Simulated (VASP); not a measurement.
# Mo3Pt (Pm-3m) in VASP: a series of runs, part 3 of 3

VASP 6.6.1.

### 5 Single point, PBEsol

This run uses another cell than the first one, of 16.32 Å³/atom, 1.061 times its volume.

Contents of INCAR:

```
PREC     = Accurate       # precision mode
ENCUT    = 520            # plane-wave cutoff, eV
EDIFF    = 1E-7           # SCF threshold, eV
ISMEAR   = -1             # smearing method
SIGMA    = 0.1            # smearing width, eV
LREAL    = F              # projectors in reciprocal space
LASPH    = T              # aspherical terms in the spheres
NELM     = 80             # most SCF steps
ALGO     = Normal         # electronic algorithm
ISIF     = 2              # what is computed and relaxed
LWAVE    = F              # write WAVECAR
LCHARG   = T              # write CHGCAR
GGA      = PS             # functional
LELF     = T              # ELF
LVHAR    = T            
NBANDS   = 34             # bands
```

Contents of KPOINTS:

```
Automatic mesh
0
Gamma
  6 6 6
```

Contents of POSCAR:

```
Mo3Pt
1.0
    4.0262792602      0.0000000000      0.0000000000
    0.0000000000      4.0262792602      0.0000000000
    0.0000000000      0.0000000000      4.0262792602
Mo Pt
3 1
Direct
    0.0000000000      0.5000000000      0.5000000000
    0.5000000000      0.0000000000      0.5000000000
    0.5000000000      0.5000000000      0.0000000000
    0.0000000000      0.0000000000      0.0000000000
```

Potentials or basis: VASP PAW PBE potentials, release 64 (Mo_sv, Pt).

Started as:

```
> cat potpaw_PBE.64/Mo_sv/POTCAR potpaw_PBE.64/Pt/POTCAR > POTCAR
> mpirun -np 1 vasp_std > vasp.out
```

OUTCAR:

```text
PREC = Accurate
   ENCUT = 520
   EDIFF = 1E-7
   ISMEAR = -1
   LREAL = F
   LASPH = T
   NELM = 80
   ISIF = 2
   GGA = PS

 ion  position               nearest neighbor table
   1  0.000  0.500  0.500-   2 2.85   3 2.85   4 2.85   3 2.85   4 2.85   2 2.85   4 2.85   4 2.85
                             2 2.85   3 2.85   3 2.85   2 2.85
   2  0.500  0.000  0.500-   1 2.85   3 2.85   4 2.85   3 2.85   4 2.85   1 2.85   3 2.85   3 2.85
                             1 2.85   4 2.85   4 2.85   1 2.85
   3  0.500  0.500  0.000-   1 2.85   2 2.85   4 2.85   1 2.85   2 2.85   2 2.85   4 2.85   2 2.85
                             1 2.85   4 2.85   1 2.85   4 2.85
   4  0.000  0.000  0.000-   1 2.85   2 2.85   3 2.85   1 2.85   2 2.85   1 2.85   3 2.85   1 2.85
                             2 2.85   3 2.85   2 2.85   3 2.85

  LATTYP: Found a simple cubic cell.
 ALAT       =     4.0262792602

  Lattice vectors:

 A1 = (   4.0262792602,   0.0000000000,   0.0000000000)
 A2 = (   0.0000000000,   4.0262792602,   0.0000000000)
 A3 = (   0.0000000000,   0.0000000000,   4.0262792602)

Analysis of symmetry for initial positions (statically):
=====================================================================
 Subroutine PRICEL returns:
 Original cell was already a primitive cell.

 Routine SETGRP: Setting up the symmetry group for a
 simple cubic supercell.

 Subroutine GETGRP returns: Found 48 space group operations
 (whereof 48 operations were pure point group operations)
 out of a pool of 48 trial point group operations.

The static configuration has the point symmetry O_h .

Analysis of symmetry for dynamics (positions and initial velocities):
=====================================================================
 Subroutine PRICEL returns:
 Original cell was already a primitive cell.

 Routine SETGRP: Setting up the symmetry group for a
 simple cubic supercell.

 Subroutine GETGRP returns: Found 48 space group operations
 (whereof 48 operations were pure point group operations)
 out of a pool of 48 trial point group operations.

The dynamic configuration has the point symmetry O_h .

 Subroutine INISYM returns: Found 48 space group operations
 (whereof 48 operations are pure point group operations),
 and found     1 'primitive' translations

----------------------------------------------------------------------------------------

                                     Primitive cell

  volume of cell :      65.2697

  direct lattice vectors                    reciprocal lattice vectors
     4.026279260  0.000000000  0.000000000     0.248368266  0.000000000  0.000000000
     0.000000000  4.026279260  0.000000000     0.000000000  0.248368266  0.000000000
     0.000000000  0.000000000  4.026279260     0.000000000  0.000000000  0.248368266

  length of vectors
     4.026279260  4.026279260  4.026279260     0.248368266  0.248368266  0.248368266

  position of ions in fractional coordinates (direct lattice)
     0.000000000  0.500000000  0.500000000
     0.500000000  0.000000000  0.500000000
     0.500000000  0.500000000  0.000000000
     0.000000000  0.000000000  0.000000000

  ion indices of the primitive-cell ions
   primitive index   ion index
                 1           1
                 2           2
                 3           3
                 4           4

[... 25 lines left out ...]

 Following reciprocal coordinates:
            Coordinates               Weight
  0.000000  0.000000  0.000000      1.000000
  0.166667  0.000000  0.000000      6.000000
  0.333333  0.000000  0.000000      6.000000
  0.500000  0.000000  0.000000      3.000000
  0.166667  0.166667  0.000000     12.000000
  0.333333  0.166667  0.000000     24.000000
[... 12 lines left out ...]
  0.500000  0.500000  0.333333      6.000000
  0.500000  0.500000  0.500000      1.000000
   k-points           NKPTS =     20   k-points in BZ     NKDIM =     20   number of bands    NBANDS=     34
   number of dos      NEDOS =    301   number of ions     NIONS =      4
   total plane-waves  NPLWV =  27000
   dimension x,y,z NGX =    30 NGY =   30 NGZ =   30
   dimension x,y,z NGXF=    60 NGYF=   60 NGZF=   60
   ions per type =               3   1
   NGX,Y,Z   is equivalent  to a cutoff of  12.39, 12.39, 12.39 a.u.
   NGXF,Y,Z  is equivalent  to a cutoff of  24.77, 24.77, 24.77 a.u.
 SYSTEM =  unknown system
   PREC   = accura    normal or accurate (medium, high low for compatibility)
   ISTART =      0    job   : 0-new  1-cont  2-samecut
   ICHARG =      2    charge: 1-file 2-atom 10-const
   ISPIN  =      1    spin polarized calculation?
   LNONCOLLINEAR =      F non collinear calculations
   LSORBIT =      F    spin-orbit coupling
   LASPH  =      T    aspherical Exc in radial PAW
   ENCUT  =  520.0 eV  38.22 Ry    6.18 a.u.   7.49  7.49  7.49*2*pi/ulx,y,z
   NELM   =     80;   NELMIN=  2; NELMDL= -5     # of ELM steps
   EDIFF  = 0.1E-06   stopping-criterion for ELM
   LREAL  =      F    real-space projection
   EDIFFG = 0.1E-05   stopping-criterion for IOM
   NSW    =      0    number of steps for IOM
   IBRION =     -1    ionic relax: 0-MD 1-quasi-New 2-CG
   NFREE  =      0    steps in history (QN), initial steepest desc. (CG)
   ISIF   =      2    stress and relaxation
   ISYM   =      2    0-nonsym 1-usesym 2-fastsym
   POTIM  = 0.5000    time-step for ionic-motion
   TEBEG  =    0.0;   TEEND  =   0.0 temperature during run
   PSTRESS=    0.0 pullay stress
   NELECT =      52.0000    total number of electrons
   NUPDOWN=      -1.0000    fix difference up-down
   EMIN   =  10.00;   EMAX   =-10.00  energy-range for DOS
   EFERMI =   0.00;   METHOD = LEGACY
   ISMEAR =    -1;   SIGMA  =   0.10  broadening in eV -4-tet -1-fermi 0-gaus
   EFERMI_NEDOS =   21; number of points for ismear=-14 and -15
   IALGO  =     38    algorithm
   IMIX   =      4    mixing-type and parameters
     AMIX     =   0.40;   BMIX     =  1.00
     AMIX_MAG =   1.60;   BMIX_MAG =  1.00
  volume/ion in A,a.u.               =      16.32       110.12
  Fermi-wavevector in a.u.,A,eV,Ry     =   1.517651  2.867945 31.337837  2.303266
  Thomas-Fermi vector in A             =   2.626878
   LORBIT       =      0    0 simple, 1 ext, 2 COOP (PROOUT), +10 PAW based schemes
   GGA     = PS    functional components
   LHFCALC =     F    Hartree Fock is set to
   AEXX    =    0.0000 exact exchange contribution
   IVDW    =     0    specifies the selected vdW correction
   LEPSILON=     F    determine dielectric tensor
   LRPA    =     F    only Hartree local field effects (RPA)
 non-spin polarized calculation
  energy-cutoff  :      520.00
  volume of cell :       65.27
 maximum number of plane-waves:      1791
 NGX is ok and might be reduce to    30
   NGX = 15   NGY = 15   NGZ = 15

 number of electron      52.0000005 magnetization

 Free energy of the ion-electron system (eV)
  ---------------------------------------------------
  ext. energy  EPLUGINS =         0.00000000
  ---------------------------------------------------
  free energy    TOTEN  =       -42.50073276 eV

  energy without entropy =      -42.37870978  energy(sigma->0) =      -42.43972127

 E-fermi :  11.0580     XC(G=0): -13.2574

 val. band max:       11.0274189589   @ k =   0.3333   0.3333   0.1667
 cond. band min:      11.0643429625   @ k =   0.5000   0.0000   0.0000
 fundamental gap:      0.0369240037
 Fermi energy:        11.0580377480

 k-point     1 :       0.0000    0.0000    0.0000
  band No.  band energies     occupation
      1     -49.7278      2.00000
      2     -49.5210      2.00000
      3     -49.5210      2.00000
      4     -24.1195      2.00000
      5     -24.1195      2.00000
      6     -24.1195      2.00000
[... 729 lines left out ...]
     33      13.7324      0.00000
     34      14.8503      0.00000

------------------------ aborting loop because EDIFF is reached ----------------------------------------

  FORCE on cell =-STRESS in cart. coord.  units (eV):
  Direction    XX          YY          ZZ          XY          YZ          ZX
  --------------------------------------------------------------------------------------
  -------------------------------------------------------------------------------------
  Total       -7.4867470     -7.4867470     -7.4867470     -0.0000000     -0.0000000      0.0000000
  in kB     -183.7773808   -183.7773808   -183.7773808     -0.0000000     -0.0000000      0.0000000
  external PRESSURE =    -183.7773808 kB  Pullay stress =       0.0000000 kB

 VOLUME and BASIS-vectors are now :
 -----------------------------------------------------------------------------
  energy-cutoff  :      520.00
  volume of cell :       65.27
      direct lattice vectors                 reciprocal lattice vectors
     4.026279260  0.000000000  0.000000000     0.248368266  0.000000000  0.000000000
     0.000000000  4.026279260  0.000000000     0.000000000  0.248368266  0.000000000
     0.000000000  0.000000000  4.026279260     0.000000000  0.000000000  0.248368266

 POSITION                                       TOTAL-FORCE (eV/Angst)
 -----------------------------------------------------------------------------------
      0.00000      2.01314      2.01314         0.000000      0.000000      0.000000
      2.01314      0.00000      2.01314         0.000000      0.000000      0.000000
      2.01314      2.01314      0.00000         0.000000      0.000000      0.000000
      0.00000      0.00000      0.00000         0.000000      0.000000      0.000000
 -----------------------------------------------------------------------------------
    total drift:                                0.000000      0.000000     -0.000000

  FREE ENERGIE OF THE ION-ELECTRON SYSTEM (eV)
  ---------------------------------------------------
  free  energy   TOTEN  =       -42.5007327550 eV

  energy  without entropy=      -42.3787097832  energy(sigma->0) =      -42.43972127
```

Wall time 76 s (1 thread of Intel Xeon 8259CL, shared host); peak memory 0.19 GiB.

What came out:

```yaml
Free_energy: -42.5007 eV
Pressure: -18.4 GPa
Band_gap_on_the_k_mesh: zero (band 26 reaches 13.68 eV, above the bottom of band 27 at 10.43 eV)
```

Levels at points of the mesh, in eV from the Fermi level:
| k point | band 23 | band 24 | band 25 | band 26 | band 27 | band 28 |
| --- | --- | --- | --- | --- | --- | --- |
| (0.00, 0.00, 0.00) | 0.25 | 0.25 | 2.62 | 2.62 | 2.62 | 2.91 |
| (0.50, 0.00, 0.00) | -2.10 | -0.10 | 0.01 | 0.01 | 0.62 | 0.93 |
| (0.50, 0.50, 0.00) | -1.89 | -1.83 | -1.83 | 0.34 | 0.34 | 0.47 |
| (0.50, 0.50, 0.50) | -0.95 | -0.95 | 0.70 | 0.70 | 0.70 | 1.48 |

Caveat: the PAW data sets were made with another functional, which shifts forces and pressure a little; spin-orbit coupling is left out, which moves the levels of the heavy elements.

### 6 Single point, PBEsol

This run uses another cell than the first one, of 16.63 Å³/atom, 1.082 times its volume.

Contents of INCAR:

```
ALGO = Normal
EDIFF = 1E-6
ENCUT = 520
GGA = PS
ISIF = 2
ISMEAR = -1
LASPH = T
LCHARG = F
LREAL = F
LWAVE = F
NBANDS = 34
NELM = 60
PREC = Accurate
SIGMA = 0.1
```

Contents of KPOINTS:

```
k-points
0
Gamma
  6 6 6
```

Contents of POSCAR:

```
Mo3Pt
1.0
    4.0519250425      0.0000000000      0.0000000000
    0.0000000000      4.0519250425      0.0000000000
    0.0000000000      0.0000000000      4.0519250425
Mo Pt
3 1
Direct
    0.0000000000      0.5000000000      0.5000000000
    0.5000000000      0.0000000000      0.5000000000
    0.5000000000      0.5000000000      0.0000000000
    0.0000000000      0.0000000000      0.0000000000
```

Potentials or basis: VASP PAW PBE potentials, release 64 (Mo_sv, Pt).

Started as:

```
> cat potpaw_PBE.64/Mo_sv/POTCAR potpaw_PBE.64/Pt/POTCAR > POTCAR
> mpirun -np 1 vasp_std > vasp.out
```

Run time: 64 s. Hardware: 1 thread of Intel Xeon 8259CL, shared host; peak memory 0.19 GiB.

The run converged. Its results:

| Quantity | Value |
| --- | --- |
| Free energy | -42.3429 eV |
| Pressure | -22.0 GPa |
| Band gap on the k mesh | zero (band 26 reaches 13.30 eV, above the bottom of band 27 at 10.13 eV) |

Levels at points of the mesh, in eV from the Fermi level:
| k point | band 22 | band 23 | band 24 | band 25 | band 26 | band 27 | band 28 | band 29 |
| --- | --- | --- | --- | --- | --- | --- | --- | --- |
| (0.00, 0.00, 0.00) | -1.64 | 0.24 | 0.24 | 2.54 | 2.54 | 2.54 | 2.82 | 2.82 |
| (0.50, 0.00, 0.00) | -2.05 | -2.05 | -0.09 | 0.00 | 0.00 | 0.60 | 0.90 | 1.03 |
| (0.50, 0.50, 0.00) | -1.86 | -1.86 | -1.78 | -1.78 | 0.33 | 0.33 | 0.47 | 0.47 |
| (0.50, 0.50, 0.50) | -0.92 | -0.92 | -0.92 | 0.68 | 0.68 | 0.68 | 1.42 | 2.28 |

Caveat: the PAW data sets were made with another functional, which shifts forces and pressure a little; spin-orbit coupling is left out, which moves the levels of the heavy elements.

### 7 Overview

| cell | gap on the mesh (eV) | pressure (GPa) |
| --- | --- | --- |
| a = 3.947 Å, 4 atoms | none | -4.5 |
| a = 3.974 Å, 4 atoms | none | -9.6 |
| a = 4.000 Å, 4 atoms | none | -14.3 |
| a = 4.026 Å, 4 atoms | none | -18.4 |
| a = 4.052 Å, 4 atoms | none | -22.0 |

Alike in all rows: task single point; level PBEsol; potentials or basis VASP PAW PBE potentials, release 64 (Mo_sv, Pt); no spin polarisation; k mesh 6 × 6 × 6; cutoff (eV) 520; smearing fermi-dirac 0.1 eV.

Caveats: the PAW data sets were made with another functional, which shifts forces and pressure a little; spin-orbit coupling is left out, which moves the levels of the heavy elements.

Absolute energies hang on the potentials; compare differences alone.
